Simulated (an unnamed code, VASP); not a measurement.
# SrHfO3 in two plane-wave programs, part 2 of 2

Wanted: the spread between two codes on one cell, functional and k mesh.

VASP 6.6.1 and the unnamed code.

So far. Step 2 (VASP: band structure, LDA): The run ends at a pressure of -7.97 GPa.

## (5) Other set-ups

Further runs change the set-up of one program: the unnamed code's method, potentials or start, or VASP's data sets, cutoff or form of LDA. The table gives the unnamed code less VASP for each quantity, since a change that brings one quantity closer may part another.

| run | gap over the path points (eV) |
| --- | --- |
| as above | 0.022 |
| cores kept as stored | 0.021 |
| unnamed code's larger PAW set (cutoff 900 eV) | 0.018 |
| norm-conserving potentials (cutoff 1143 eV) | 0.042 |

Wall times of the further runs, in the table's order: the unnamed code 3.4 s, the unnamed code 11 s and the unnamed code 10 s, on 2 threads of Arm Neoverse N1, shared host.

## (6) VASP: single point, LDA

A single point gives forces, pressure and levels at one fixed geometry, so differences don't come from the geometry; what else differs is listed under the comparison. The cell compared in this pair holds 71.71 Å³, against 69.62 Å³ for the pair before.

INCAR reads:

```
SYSTEM = SrHfO3
PREC = Accurate
ENCUT = 440
EDIFF = 1E-08
NELM = 100
ISMEAR = 0
SIGMA = 0.01
LREAL = .FALSE.
ALGO = Normal
GGA = CA
NBANDS = 26
LASPH = .TRUE.
LORBIT = 11
LWAVE = .TRUE.
LCHARG = .FALSE.
KPAR = 8
```

POSCAR reads:

```
SrHfO3
1.0
    4.1545333422      0.0000000000      0.0000000000
    0.0000000000      4.1545333422      0.0000000000
    0.0000000000      0.0000000000      4.1545333422
Hf Sr O
1 1 3
Direct
    0.0000000000      0.0000000000      0.0000000000
    0.5000000000      0.5000000000      0.5000000000
    0.0000000000      0.0000000000      0.5000000000
    0.0000000000      0.5000000000      0.0000000000
    0.5000000000      0.0000000000      0.0000000000
```

KPOINTS reads:

```
Automatic mesh
0
Gamma
4 4 4
0 0 0
```

The projector-augmented-wave data sets are Hf_sv_GW, Sr_sv_GW and O_GW (LDA family, release 64).

Launch:

```console
$ mpirun -np 8 vasp_std
```

Numbers of over 12 decimals in the logs are rounded to 6 here.

Log:

```text
[banner, memory and clock lines left out]
running    8 mpi-ranks, on    1 nodes
[...]
[... a notice as in an earlier step ...]

 LDA part: xc-table for (Slater(with rela. corr.)+CA(PZ))
 , standard interpolation
 POSCAR, INCAR and KPOINTS ok, starting setup
[...]
entering main loop
       N       E                     dE             d eps       ncg     rms          rms(c)
DAV:   1     0.340526840089E+03    0.34053E+03   -0.20102E+04   528   0.133E+03
DAV:   2    -0.410083581600E+02   -0.38154E+03   -0.36998E+03   748   0.497E+02
DAV:   3    -0.635915728926E+02   -0.22583E+02   -0.22502E+02   712   0.120E+02
DAV:   4    -0.642242288473E+02   -0.63266E+00   -0.63172E+00   798   0.188E+01
[...]
DAV:  16    -0.544789122701E+02   -0.22948E-06   -0.33928E-06   808   0.104E-02    0.363E-02
DAV:  17    -0.544789122960E+02   -0.25860E-07   -0.10127E-07   738   0.272E-03    0.523E-02
DAV:  18    -0.544789122962E+02   -0.19372E-09   -0.87861E-08   730   0.210E-03
   1 F= -.54478912E+02 E0= -.54478912E+02  d E =-.304096E-62
 writing wavefunctions
```

Parts of OUTCAR (step 6):

```text
  Total       -5.5756682     -5.5756682     -5.5756682     -0.0000000     -0.0000000      0.0000000
  in kB     -124.5778291   -124.5778291   -124.5778291     -0.0000000     -0.0000000      0.0000000
  external PRESSURE =    -124.5778291 kB  Pullay stress =       0.0000000 kB

 POSITION                                       TOTAL-FORCE (eV/Angst)
 -----------------------------------------------------------------------------------
      0.00000      0.00000      0.00000         0.000000      0.000000      0.000000
      2.07727      2.07727      2.07727         0.000000      0.000000      0.000000
      0.00000      0.00000      2.07727         0.000000      0.000000      0.000000
      0.00000      2.07727      0.00000         0.000000      0.000000      0.000000
      2.07727      0.00000      0.00000         0.000000      0.000000      0.000000
 -----------------------------------------------------------------------------------
    total drift:                               -0.000000      0.000000     -0.000000

  FREE ENERGIE OF THE ION-ELECTRON SYSTEM (eV)
  ---------------------------------------------------
  free  energy   TOTEN  =       -54.4789122962 eV

  energy  without entropy=      -54.4789122962  energy(sigma->0) =      -54.47891230

[... 1 part as in an earlier step ...]

[... 2 further parts left out ...]
[key lines of the parts left out:]
E-fermi :   3.9464
```

The run ends at a pressure of -12.46 GPa.

## (7) the unnamed code: single point, LDA

The same cell, functional (in two slightly different forms), mesh and smearing now go to the unnamed code, which takes its cutoff from its data sets.

input.yaml reads:

```yaml
crystal:
  lattice:
    - [4.1545333422, 0.0, 0.0]
    - [0.0, 4.1545333422, 0.0]
    - [0.0, 0.0, 4.1545333422]
  atoms:
    - { symbol: Hf, position: [0.0, 0.0, 0.0] }
    - { symbol: Sr, position: [0.5, 0.5, 0.5] }
    - { symbol: O, position: [0.0, 0.0, 0.5] }
    - { symbol: O, position: [0.0, 0.5, 0.0] }
    - { symbol: O, position: [0.5, 0.0, 0.0] }
hamiltonian:
  xc: lda
  pseudopotentials: { kind: paw }
kpoints:
  mp_grid: { grid: [4, 4, 4] }
scf:
  occupations: { method: gaussian, width: 0.01 }
  n_extra_bands: 5
output:
  forces: true
  stress: true
  eigenvalues: true
```

Launch:

```console
$ dft run input.yaml --threads 2 --pin off --max-ram 4608MiB --backend cpu --events-out ev --progress --plain --runs-dir out
```

Log:

```text
[...]
Crystal: 5 atoms, lattice volume = 71.708 Å³
Basis set: ecut = 420 eV, 1365 PW (Γ)
Bands: 32, of which v1, the nominal top of the filled ones, is band 27 counted from 1 (26 counted from 0)
Symmetry: 48 space group operations
[...]
k-points: 10 of 64
[...]
k-point 0: bands = [... 23 lower, 9.2301, 9.9316, 9.9316, 9.9316, 13.7510, 13.7510, 13.7510, 14.4301, ... 1 higher]
  k-point 1: bands = [... 23 lower, 8.7106, 8.8820, 9.7953, 9.7953, 13.9843, 15.0071, 15.0071, 15.5140, ... 1 higher]
  k-point 2: bands = [... 23 lower, 8.1634, 8.5853, 9.7252, 9.7252, 14.2808, 16.4131, 16.4757, 16.4757, ... 1 higher]
  k-point 9: bands = [... 23 lower, 6.7348, 10.1689, 10.1689, 10.1689, 16.2211, 16.2211, 16.2211, 18.0302, ... 1 higher]
[key lines of the parts left out:]
SCF converged after 7 iterations
Free energy (F): -20596.362536 eV
Fermi energy:    11.959944 eV
P = ⅓ Tr σ = -10.1287 GPa (-101.287 kbar)
```

It took 1.7 s on 2 threads of Arm Neoverse N1, shared host; peak memory 0.32 GiB; 3.1 s of CPU time.

The run ends at a pressure of -10.13 GPa.

## (8) Comparison

Compared:

| quantity | unnamed code | VASP | difference |
| --- | --- | --- | --- |
| gap on the k mesh (eV) | 3.582 | 3.557 | +0.025 |

Not compared: the pressure (VASP's GW data sets at this cutoff don't carry it). A gap on the mesh is an upper bound, since the band edges may lie between its points; neither run holds spin-orbit coupling, which can move the band edges of a compound of Hf.

## (9) What the set-up changes

Further runs change the set-up of one program: the unnamed code's method, potentials or start, or VASP's data sets, cutoff or form of LDA. The table gives the unnamed code less VASP for each quantity, since a change that brings one quantity closer may part another.

| run | gap on the k mesh (eV) |
| --- | --- |
| as above | 0.025 |
| cores kept as stored | 0.025 |
| unnamed code's all-electron LAPW method | 0.023 |
| unnamed code's larger PAW set (cutoff 900 eV) | 0.022 |
| norm-conserving potentials (cutoff 1143 eV) | 0.044 |

Wall times of the further runs, in the table's order: the unnamed code 1.7 s, the unnamed code 28 s, the unnamed code 5.5 s and the unnamed code 4.9 s, on 2 threads of Arm Neoverse N1, shared host.

## (10) Summary of results

```json
{
 "difference in gap over the path points (band structure, LDA)": "0.022 eV",
 "difference in gap on the k mesh (single point, LDA)": "0.025 eV"
}
```

The difference in gap on the k mesh is 0.025 eV (single point, LDA), within the 0.08 eV picked in this series as the mark of a large difference. Band structure, LDA, norm-conserving potentials (cutoff 1143 eV): the difference in gap over the path points goes from 0.022 to 0.042 eV. Single point, LDA, norm-conserving potentials (cutoff 1143 eV): the difference in gap on the k mesh goes from 0.025 to 0.044 eV. 2 further runs of this series are not shown here. Such differences can come from data sets, numerical settings and the points named under the comparisons, not from the functional's error against experiment.

[Lines on the potential files, build, host, timing and source positions are cut from VASP's logs without a mark.]

[Logs are printed without paths, hosts, clocks, repeated set-up lines and the standing remarks that a program may print on its own settings, such as how far it seeks lower states.]

[Hosts, paths, dates, database ids (printed as entryN), source tags and the programs' standing remarks are cut or masked in the printed files.]
